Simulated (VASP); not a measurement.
# Na3BrO (Pm-3m) in VASP: notebook

One crystal, Na3BrO, is run at these levels: PBE; tasks: single point, relaxation of cell and atoms.

Everything below comes from runs of VASP 6.6.1. Logs are shortened: lines on timing, memory, paths and dates and some standing lists are left out, and cuts for length are marked.

## 1. Starting point

The structure is cubic, space group Pm-3m (No. 221). Conventional cell: a = 4.606 Å, b = 4.606 Å, c = 4.606 Å, α = 90.00°, β = 90.00°, γ = 90.00°. Na (site symmetry 4/mmm) is surrounded by 2 O at 2.30 Å. Around Br (site symmetry m-3m) lie 12 Na at 3.26 Å. O (site symmetry m-3m) has 6 Na at 2.30 Å as nearest neighbours.

The cell comes from a database or a generator and needn't be the stable form of this composition.

## 2. Single point, PBE

Contents of INCAR:

```
SYSTEM = Na3BrO
PREC = Accurate
ENCUT = 520
EDIFF = 1E-6
ISMEAR = 0
SIGMA = 0.02
LREAL = .False.
LASPH = .True.
NELM = 100
ALGO = Normal
ISIF = 2
LWAVE = .False.
LCHARG = .False.
GGA = PE
NBANDS = 25
```

Contents of KPOINTS:

```
Automatic mesh
0
Gamma
  6 6 6
  0 0 0
```

Contents of POSCAR:

```
Na3BrO
1.0
    4.6063166683      0.0000000000      0.0000000000
    0.0000000000      4.6063166683      0.0000000000
    0.0000000000      0.0000000000      4.6063166683
Na Br O
3 1 1
Direct
    0.0000000000      0.5000000000      0.5000000000
    0.5000000000      0.0000000000      0.5000000000
    0.5000000000      0.5000000000      0.0000000000
    0.0000000000      0.0000000000      0.0000000000
    0.5000000000      0.5000000000      0.5000000000
```

Potentials or basis: VASP PAW PBE potentials, release 64 (Na_pv, Br, O).

Run with:

```bash
cat potpaw_PBE.64/Na_pv/POTCAR potpaw_PBE.64/Br/POTCAR potpaw_PBE.64/O/POTCAR > POTCAR
mpirun -np 1 vasp_std > vasp.out
```

OUTCAR:

```text
SYSTEM = Na3BrO
   PREC = Accurate
   ENCUT = 520
   EDIFF = 1E-6
   ISMEAR = 0
   LREAL = .False.
   LASPH = .True.
   NELM = 100
   ISIF = 2
   GGA = PE

 ion  position               nearest neighbor table
   1  0.000  0.500  0.500-   5 2.30   5 2.30
   2  0.500  0.000  0.500-   5 2.30   5 2.30
   3  0.500  0.500  0.000-   5 2.30   5 2.30
   4  0.000  0.000  0.000-
   5  0.500  0.500  0.500-   1 2.30   2 2.30   3 2.30   3 2.30   2 2.30   1 2.30

  LATTYP: Found a simple cubic cell.
 ALAT       =     4.6063166683

  Lattice vectors:

 A1 = (   4.6063166683,   0.0000000000,   0.0000000000)
 A2 = (   0.0000000000,   4.6063166683,   0.0000000000)
 A3 = (   0.0000000000,   0.0000000000,   4.6063166683)

Analysis of symmetry for initial positions (statically):
=====================================================================
 Subroutine PRICEL returns:
 Original cell was already a primitive cell.

 Routine SETGRP: Setting up the symmetry group for a
 simple cubic supercell.

 Subroutine GETGRP returns: Found 48 space group operations
 (whereof 48 operations were pure point group operations)
 out of a pool of 48 trial point group operations.

The static configuration has the point symmetry O_h .

Analysis of symmetry for dynamics (positions and initial velocities):
=====================================================================
 Subroutine PRICEL returns:
 Original cell was already a primitive cell.

 Routine SETGRP: Setting up the symmetry group for a
 simple cubic supercell.

 Subroutine GETGRP returns: Found 48 space group operations
 (whereof 48 operations were pure point group operations)
 out of a pool of 48 trial point group operations.

The dynamic configuration has the point symmetry O_h .

 Subroutine INISYM returns: Found 48 space group operations
 (whereof 48 operations are pure point group operations),
 and found     1 'primitive' translations

----------------------------------------------------------------------------------------

                                     Primitive cell

  volume of cell :      97.7375

  direct lattice vectors                    reciprocal lattice vectors
     4.606316668  0.000000000  0.000000000     0.217093194  0.000000000  0.000000000
     0.000000000  4.606316668  0.000000000     0.000000000  0.217093194  0.000000000
     0.000000000  0.000000000  4.606316668     0.000000000  0.000000000  0.217093194

  length of vectors
     4.606316668  4.606316668  4.606316668     0.217093194  0.217093194  0.217093194

  position of ions in fractional coordinates (direct lattice)
     0.000000000  0.500000000  0.500000000
     0.500000000  0.000000000  0.500000000
     0.500000000  0.500000000  0.000000000
     0.000000000  0.000000000  0.000000000
     0.500000000  0.500000000  0.500000000

  ion indices of the primitive-cell ions
   primitive index   ion index
                 1           1
                 2           2
                 3           3
                 4           4
                 5           5

----------------------------------------------------------------------------------------

 KPOINTS: Automatic mesh

Automatic generation of k-mesh.
 Grid dimensions read from file:
 generate k-points for:    6    6    6

 Generating k-lattice:

  Cartesian coordinates                     Fractional coordinates (reciprocal lattice)
     0.036182199  0.000000000  0.000000000     0.166666667  0.000000000  0.000000000
     0.000000000  0.036182199  0.000000000     0.000000000  0.166666667  0.000000000
     0.000000000  0.000000000  0.036182199     0.000000000  0.000000000  0.166666667

  Length of vectors
     0.036182199  0.036182199  0.036182199

  Shift w.r.t. Gamma in fractional coordinates (k-lattice)
     0.000000000  0.000000000  0.000000000

 Subroutine IBZKPT returns following result:
 ===========================================

 Found     20 irreducible k-points:

 Following reciprocal coordinates:
            Coordinates               Weight
  0.000000  0.000000  0.000000      1.000000
  0.166667  0.000000  0.000000      6.000000
  0.333333  0.000000  0.000000      6.000000
  0.500000  0.000000  0.000000      3.000000
  0.166667  0.166667  0.000000     12.000000
  0.333333  0.166667  0.000000     24.000000
[... 12 lines left out ...]
  0.500000  0.500000  0.333333      6.000000
  0.500000  0.500000  0.500000      1.000000
   k-points           NKPTS =     20   k-points in BZ     NKDIM =     20   number of bands    NBANDS=     25
   number of dos      NEDOS =    301   number of ions     NIONS =      5
   total plane-waves  NPLWV =  46656
   dimension x,y,z NGX =    36 NGY =   36 NGZ =   36
   dimension x,y,z NGXF=    72 NGYF=   72 NGZF=   72
   ions per type =               3   1   1
   NGX,Y,Z   is equivalent  to a cutoff of  12.99, 12.99, 12.99 a.u.
   NGXF,Y,Z  is equivalent  to a cutoff of  25.99, 25.99, 25.99 a.u.
 SYSTEM =  Na3BrO
   PREC   = accura    normal or accurate (medium, high low for compatibility)
   ISTART =      0    job   : 0-new  1-cont  2-samecut
   ICHARG =      2    charge: 1-file 2-atom 10-const
   ISPIN  =      1    spin polarized calculation?
   LNONCOLLINEAR =      F non collinear calculations
   LSORBIT =      F    spin-orbit coupling
   LASPH  =      T    aspherical Exc in radial PAW
   ENCUT  =  520.0 eV  38.22 Ry    6.18 a.u.   8.56  8.56  8.56*2*pi/ulx,y,z
   NELM   =    100;   NELMIN=  2; NELMDL= -5     # of ELM steps
   EDIFF  = 0.1E-05   stopping-criterion for ELM
[... 8 lines left out ...]
   TEBEG  =    0.0;   TEEND  =   0.0 temperature during run
   PSTRESS=    0.0 pullay stress
   NELECT =      34.0000    total number of electrons
   NUPDOWN=      -1.0000    fix difference up-down
   EMIN   =  10.00;   EMAX   =-10.00  energy-range for DOS
   EFERMI =   0.00;   METHOD = LEGACY
   ISMEAR =     0;   SIGMA  =   0.02  broadening in eV -4-tet -1-fermi 0-gaus
   EFERMI_NEDOS =   21; number of points for ismear=-14 and -15
   IALGO  =     38    algorithm
   IMIX   =      4    mixing-type and parameters
     AMIX     =   0.40;   BMIX     =  1.00
     AMIX_MAG =   1.60;   BMIX_MAG =  1.00
  volume/ion in A,a.u.               =      19.55       131.91
  Fermi-wavevector in a.u.,A,eV,Ry     =   1.151368  2.175769 18.036528  1.325647
  Thomas-Fermi vector in A             =   2.288026
   LORBIT       =      0    0 simple, 1 ext, 2 COOP (PROOUT), +10 PAW based schemes
   GGA     = PE    functional components
   LHFCALC =     F    Hartree Fock is set to
   AEXX    =    0.0000 exact exchange contribution
   IVDW    =     0    specifies the selected vdW correction
   LEPSILON=     F    determine dielectric tensor
   LRPA    =     F    only Hartree local field effects (RPA)
 non-spin polarized calculation
 Gauss-broadening in eV      SIGMA  =   0.02
  energy-cutoff  :      520.00
  volume of cell :       97.74
 maximum number of plane-waves:      2666
 NGX is ok and might be reduce to    36
   NGX = 17   NGY = 17   NGZ = 17

 number of electron      34.0000031 magnetization

 Free energy of the ion-electron system (eV)
  ---------------------------------------------------
  ext. energy  EPLUGINS =         0.00000000
  ---------------------------------------------------
  free energy    TOTEN  =       -17.47901836 eV

  energy without entropy =      -17.47901836  energy(sigma->0) =      -17.47901836

 E-fermi :   0.9851     XC(G=0):  -8.3294

 val. band max:        0.8555382983   @ k =   0.0000   0.0000   0.0000
 cond. band min:       2.7224835293   @ k =   0.0000   0.0000   0.0000
 fundamental gap:      1.8669452309
 Fermi energy:         0.9850898356

 k-point     1 :       0.0000    0.0000    0.0000
  band No.  band energies     occupation
      1     -21.5508      2.00000
      2     -21.5508      2.00000
      3     -21.5508      2.00000
      4     -21.5235      2.00000
      5     -21.5235      2.00000
      6     -21.5235      2.00000
[... 17 lines left out ...]
     24      10.6605      0.00000
     25      10.6605      0.00000

 k-point     2 :       0.1667    0.0000    0.0000
  band No.  band energies     occupation
      1     -21.5498      2.00000
      2     -21.5484      2.00000
      3     -21.5484      2.00000
      4     -21.5247      2.00000
      5     -21.5247      2.00000
      6     -21.5240      2.00000
[... 17 lines left out ...]
     24      10.2044      0.00000
     25      10.7449      0.00000

 k-point     3 :       0.3333    0.0000    0.0000
  band No.  band energies     occupation
      1     -21.5474      2.00000
      2     -21.5424      2.00000
      3     -21.5424      2.00000
      4     -21.5281      2.00000
      5     -21.5281      2.00000
      6     -21.5249      2.00000
[... 17 lines left out ...]
     24      10.4219      0.00000
     25      10.6053      0.00000

 k-point     4 :       0.5000    0.0000    0.0000
  band No.  band energies     occupation
      1     -21.5460      2.00000
      2     -21.5371      2.00000
      3     -21.5371      2.00000
      4     -21.5322      2.00000
      5     -21.5322      2.00000
      6     -21.5254      2.00000
[... 17 lines left out ...]
     24      10.5108      0.00000
     25      10.5108      0.00000

 k-point     5 :       0.1667    0.1667    0.0000
  band No.  band energies     occupation
      1     -21.5543      2.00000
      2     -21.5462      2.00000
      3     -21.5431      2.00000
      4     -21.5294      2.00000
      5     -21.5256      2.00000
      6     -21.5188      2.00000
[... 17 lines left out ...]
     24      10.1623      0.00000
     25      10.7875      0.00000

 k-point     6 :       0.3333    0.1667    0.0000
  band No.  band energies     occupation
      1     -21.5569      2.00000
      2     -21.5407      2.00000
      3     -21.5385      2.00000
      4     -21.5331      2.00000
      5     -21.5285      2.00000
      6     -21.5139      2.00000
[... 17 lines left out ...]
     24      10.0167      0.00000
     25      10.8038      0.00000
[... 281 lines left out ...]
 k-point    17 :       0.3333    0.3333    0.3333
  band No.  band energies     occupation
      1     -21.5687      2.00000
      2     -21.5634      2.00000
      3     -21.5634      2.00000
      4     -21.5045      2.00000
      5     -21.5045      2.00000
      6     -21.5008      2.00000
[... 17 lines left out ...]
     24      11.1790      0.00000
     25      12.3043      0.00000

 k-point    18 :       0.5000    0.3333    0.3333
  band No.  band energies     occupation
      1     -21.5714      2.00000
      2     -21.5682      2.00000
      3     -21.5648      2.00000
      4     -21.5032      2.00000
      5     -21.4995      2.00000
      6     -21.4973      2.00000
[... 17 lines left out ...]
     24      10.7836      0.00000
     25      11.9408      0.00000

 k-point    19 :       0.5000    0.5000    0.3333
  band No.  band energies     occupation
      1     -21.5755      2.00000
      2     -21.5693      2.00000
      3     -21.5693      2.00000
      4     -21.4984      2.00000
      5     -21.4984      2.00000
      6     -21.4932      2.00000
[... 17 lines left out ...]
     24      10.3066      0.00000
     25      11.4032      0.00000

 k-point    20 :       0.5000    0.5000    0.5000
  band No.  band energies     occupation
      1     -21.5750      2.00000
      2     -21.5750      2.00000
      3     -21.5750      2.00000
      4     -21.4932      2.00000
      5     -21.4932      2.00000
      6     -21.4932      2.00000
[... 17 lines left out ...]
     24       9.6668      0.00000
     25      10.7092      0.00000

------------------------ aborting loop because EDIFF is reached ----------------------------------------

  FORCE on cell =-STRESS in cart. coord.  units (eV):
  Direction    XX          YY          ZZ          XY          YZ          ZX
  --------------------------------------------------------------------------------------
  -------------------------------------------------------------------------------------
  Total        0.0536937      0.0536937      0.0536937      0.0000000     -0.0000000     -0.0000000
  in kB        0.8801820      0.8801820      0.8801820      0.0000000     -0.0000000     -0.0000000
  external PRESSURE =       0.8801820 kB  Pullay stress =       0.0000000 kB

 VOLUME and BASIS-vectors are now :
 -----------------------------------------------------------------------------
  energy-cutoff  :      520.00
  volume of cell :       97.74
      direct lattice vectors                 reciprocal lattice vectors
     4.606316668  0.000000000  0.000000000     0.217093194  0.000000000  0.000000000
     0.000000000  4.606316668  0.000000000     0.000000000  0.217093194  0.000000000
     0.000000000  0.000000000  4.606316668     0.000000000  0.000000000  0.217093194

 POSITION                                       TOTAL-FORCE (eV/Angst)
 -----------------------------------------------------------------------------------
      0.00000      2.30316      2.30316         0.000000      0.000000      0.000000
      2.30316      0.00000      2.30316         0.000000      0.000000      0.000000
      2.30316      2.30316      0.00000         0.000000      0.000000      0.000000
      0.00000      0.00000      0.00000         0.000000      0.000000      0.000000
      2.30316      2.30316      2.30316         0.000000      0.000000      0.000000
 -----------------------------------------------------------------------------------
    total drift:                                0.000000      0.000000      0.000000

  FREE ENERGIE OF THE ION-ELECTRON SYSTEM (eV)
  ---------------------------------------------------
  free  energy   TOTEN  =       -17.4790183568 eV

  energy  without entropy=      -17.4790183568  energy(sigma->0) =      -17.47901836
```

Wall time 20 s (1 thread of Intel Xeon 6975P-C (Granite Rapids), shared host); peak memory 0.21 GiB.

Results:

* Free energy: -17.4790 eV
* Pressure: 0.1 GPa
* Band gap on the k mesh: 1.87 eV, direct

Levels at points of the mesh, in eV from the valence-band top:
| k point | band 14 | band 15 | band 16 | band 17 | band 18 | band 19 | band 20 | band 21 |
| --- | --- | --- | --- | --- | --- | --- | --- | --- |
| (0.00, 0.00, 0.00) | -2.70 | 0.00 | 0.00 | 0.00 | 1.87 | 4.90 | 4.90 | 8.98 |
| (0.50, 0.00, 0.00) | -2.59 | -0.74 | -0.15 | -0.15 | 4.12 | 5.55 | 5.57 | 7.69 |
| (0.50, 0.50, 0.00) | -2.54 | -0.26 | -0.26 | -0.11 | 4.47 | 4.50 | 7.21 | 7.21 |
| (0.50, 0.50, 0.50) | -3.16 | -0.64 | -0.64 | -0.64 | 5.90 | 5.90 | 5.90 | 7.66 |

(Part 1 of 2 ends here.)
